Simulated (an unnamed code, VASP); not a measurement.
# InAs in two plane-wave programs, part 2 of 2

Wanted: the spread between two codes on one cell, functional and k mesh. Of the first pair: The structure shown is the end of the unnamed-code relaxation below.

VASP 6.6.1 and the unnamed code.

So far: Starting point; the unnamed code: relaxation, PBEsol; VASP: single point, PBEsol, cell relaxed in part, pair 1; Side by side.

### Step 6. VASP: single point, PBEsol, start cell, pair 2

Level of this step: PBEsol; plane waves and PAW (As, In_d) (VASP).

The same cell, functional, mesh and smearing now go to VASP, with its own data sets.

The input, INCAR:

```
SYSTEM = InAs
PREC = Accurate
ENCUT = 400
EDIFF = 1E-06
NELM = 120
ISMEAR = 1
SIGMA = 0.2
LREAL = .FALSE.
ALGO = Normal
GGA = PS
NBANDS = 15
LORBIT = 11
LWAVE = .FALSE.
LCHARG = .FALSE.
ISIF = 2
LASPH = .TRUE.
GGA_COMPAT = .FALSE.
KPAR = 2
```

The input, POSCAR:

```
InAs
1.0
    0.0612250000      3.1040560000      2.9921840000
    3.1040560000      0.0612250000      2.9921840000
    3.1652810000      3.1652810000      0.0000000000
As In
1 1
Direct
    0.7525185617      0.7525185617      0.7474815963
    0.9974814383      0.9974814383      0.0025187197
```

The input, KPOINTS:

```
Automatic mesh
0
Gamma
12 12 12
0 0 0
```

The projector-augmented-wave data sets are As and In_d (PBE family, release 64).

Run with:

```bash
mpirun -np 2 vasp_std
```

Numbers of over 12 decimals in the logs are rounded to 6 here.

What it wrote:

```text
[banner, memory and clock lines left out]
running    2 mpi-ranks, on    1 nodes
[...]
[... a notice as in an earlier step ...]

 LDA part: xc-table for (Slater+PW92), standard interpolation
 POSCAR, INCAR and KPOINTS ok, starting setup
[...]
entering main loop
       N       E                     dE             d eps       ncg     rms          rms(c)
DAV:   1     0.104370780409E+03    0.10437E+03   -0.72373E+03  8471   0.106E+03
DAV:   2    -0.175535513449E+01   -0.10613E+03   -0.10222E+03  9198   0.272E+02
DAV:   3    -0.858026010983E+01   -0.68249E+01   -0.67955E+01 10626   0.740E+01
DAV:   4    -0.874861620638E+01   -0.16836E+00   -0.16832E+00 10631   0.133E+01
[...]
DAV:  10    -0.847127381208E+01   -0.64792E-04   -0.11422E-04 12898   0.147E-01    0.599E-02
DAV:  11    -0.847129336498E+01   -0.19553E-04   -0.53092E-05  9835   0.993E-02    0.430E-02
DAV:  12    -0.847129325927E+01    0.10571E-06   -0.51043E-06  9459   0.238E-02
   1 F= -.84712933E+01 E0= -.84714483E+01  d E =0.465077E-03
```

Parts of OUTCAR (step 6):

```text
  Total       -0.5402884     -0.5402884     -0.1244342     -0.5409962      0.0000000      0.0000000
  in kB      -15.0185446    -15.0185446     -3.4589317    -15.0382199      0.0000000      0.0000000
  external PRESSURE =     -11.1653403 kB  Pullay stress =       0.0000000 kB

 POSITION                                       TOTAL-FORCE (eV/Angst)
 -----------------------------------------------------------------------------------
      4.74792      4.74792      4.50335         0.000000      0.000000      0.060295
      3.16528      3.16528      5.96930        -0.000000     -0.000000     -0.060295
 -----------------------------------------------------------------------------------
    total drift:                               -0.000276     -0.000276      0.000758

  FREE ENERGIE OF THE ION-ELECTRON SYSTEM (eV)
  ---------------------------------------------------
  free  energy   TOTEN  =        -8.4712932593 eV

  energy  without entropy=       -8.4717583366  energy(sigma->0) =       -8.47144829

[... 1 part as in an earlier step ...]

[... 2 further parts left out ...]
[key lines of the parts left out:]
E-fermi :   4.0402
```

The run ends at a pressure of -1.12 GPa, with forces up to 0.060 eV/Å.

### Step 7. Side by side

What differs besides the data sets and the points named for the pairs above, as far as they apply: the data sets hold 28 valence electrons in the unnamed code (on its PAW soft_1 files) and 18 in VASP; the cutoff is 420 eV in the unnamed code and 400 eV in VASP. Total energies have different zeros and are not compared.

Forces (eV/Å; atoms numbered as in POSCAR):

```csv
atom,"unnamed code x, y, z","VASP x, y, z"
As1,"0.000, 0.000, 0.060","0.000, 0.000, 0.060"
In2,"0.000, 0.000, -0.060","0.000, 0.000, -0.060"
```

The forces differ by 0.3 meV/Å r.m.s., which is 0.8 % of the r.m.s. force of 0.035 eV/Å (both taken over all components).

### Step 8. The unnamed code: relaxation, PBEsol

This run makes the geometry at which the two programs are then compared. The cell compared in this pair holds 57.30 Å³, against 57.64 Å³ for the pair before.

The structure compared here is the end of the unnamed-code relaxation.

This is the run of step 5 again, met here at its other cell.

### Step 9. VASP: single point, PBEsol, cell relaxed in part, pair 3

The same cell, functional, mesh and smearing now go to VASP, with its own data sets.

INCAR: that of step 6 with these lines changed.

```diff
@@ -2,3 +2,3 @@
 PREC = Accurate
-ENCUT = 400
+ENCUT = 500
 EDIFF = 1E-06
```

The input, POSCAR:

```
InAs
1.0
    0.0611032516      3.1041780487      2.9742125089
    3.1041780487      0.0611032516      2.9742125089
    3.1652813001      3.1652813001     -0.0000000002
As In
1 1
Direct
    0.7533230775      0.7533230775      0.7466769225
    0.9966769225      0.9966769225      0.0033230775
```

KPOINTS is that of step 6.

Run with:

```bash
mpirun -np 2 vasp_std
```

What it wrote:

```text
[... set-up lines as in an earlier step ...]
 entering main loop
       N       E                     dE             d eps       ncg     rms          rms(c)
DAV:   1     0.110724678675E+03    0.11072E+03   -0.81828E+03  8478   0.125E+03
DAV:   2    -0.113384301932E+01   -0.11186E+03   -0.10756E+03  9128   0.295E+02
DAV:   3    -0.856197499896E+01   -0.74281E+01   -0.73854E+01 10906   0.778E+01
DAV:   4    -0.875032547109E+01   -0.18835E+00   -0.18830E+00 10143   0.140E+01
[...]
DAV:  10    -0.847208422750E+01   -0.62705E-04   -0.11614E-04 12953   0.149E-01    0.616E-02
DAV:  11    -0.847210328374E+01   -0.19056E-04   -0.53574E-05  9884   0.101E-01    0.452E-02
DAV:  12    -0.847210316353E+01    0.12022E-06   -0.54424E-06  9460   0.244E-02
   1 F= -.84721032E+01 E0= -.84722501E+01  d E =0.440767E-03
```

Parts of OUTCAR (step 9):

```text
  Total       -0.4511002     -0.4511002      0.0212243     -0.4780425      0.0000000      0.0000000
  in kB      -12.6141104    -12.6141104      0.5934952    -13.3674978      0.0000000      0.0000000
  external PRESSURE =      -8.2115752 kB  Pullay stress =       0.0000000 kB

 POSITION                                       TOTAL-FORCE (eV/Angst)
 -----------------------------------------------------------------------------------
      4.74792      4.74792      4.48109         0.000000      0.000000      0.001010
      3.16528      3.16528      5.92866        -0.000000     -0.000000     -0.001010
 -----------------------------------------------------------------------------------
    total drift:                               -0.000027     -0.000027     -0.000811

  FREE ENERGIE OF THE ION-ELECTRON SYSTEM (eV)
  ---------------------------------------------------
  free  energy   TOTEN  =        -8.4721031635 eV

  energy  without entropy=       -8.4725439305  energy(sigma->0) =       -8.47225009

[... 1 part as in an earlier step ...]

[... 2 further parts left out ...]
[key lines of the parts left out:]
E-fermi :   4.1089
```

The run ends at a pressure of -0.82 GPa, with forces up to 0.0010 eV/Å.

### Step 10. Side by side

What differs besides the data sets and the points named for the pairs above, as far as they apply: the data sets hold 28 valence electrons in the unnamed code (on its PAW soft_1 files) and 18 in VASP. Total energies have different zeros and are not compared.

The two programs side by side:

```csv
quantity,unnamed code,VASP,difference
pressure (GPa),-0.89,-0.82,-0.07
```

### Step 11. Results

```yaml
difference_in_pressure_single_point_pbesol_cell_relaxed_in_part_pair_1: -0.070 GPa
r_m_s_force_difference_single_point_pbesol_start_cell_pair_2: 0.29 meV/Å
difference_in_pressure_single_point_pbesol_cell_relaxed_in_part_pair_3: -0.067 GPa
```

The difference in pressure is -0.070 GPa (single point, PBEsol, cell relaxed in part, pair 1), within the 1 GPa picked in this series as the mark of a large difference. The data sets hold unlike numbers of valence electrons (28 in the unnamed code and 18 in VASP), so part of the differences may come from the potentials. Such differences can come from data sets, numerical settings and the points named under the comparisons, not from the functional's error against experiment.

[Lines on the potential files, build, host, timing and source positions are cut from VASP's logs without a mark.]

[Logs are printed without paths, hosts, clocks, repeated set-up lines and the standing remarks that a program may print on its own settings, such as how far it seeks lower states.]

[Hosts, paths, dates, database ids (printed as entryN), source tags and the programs' standing remarks are cut or masked in the printed files.]

[VASP runs that did not converge can be left out without a line of their own.]
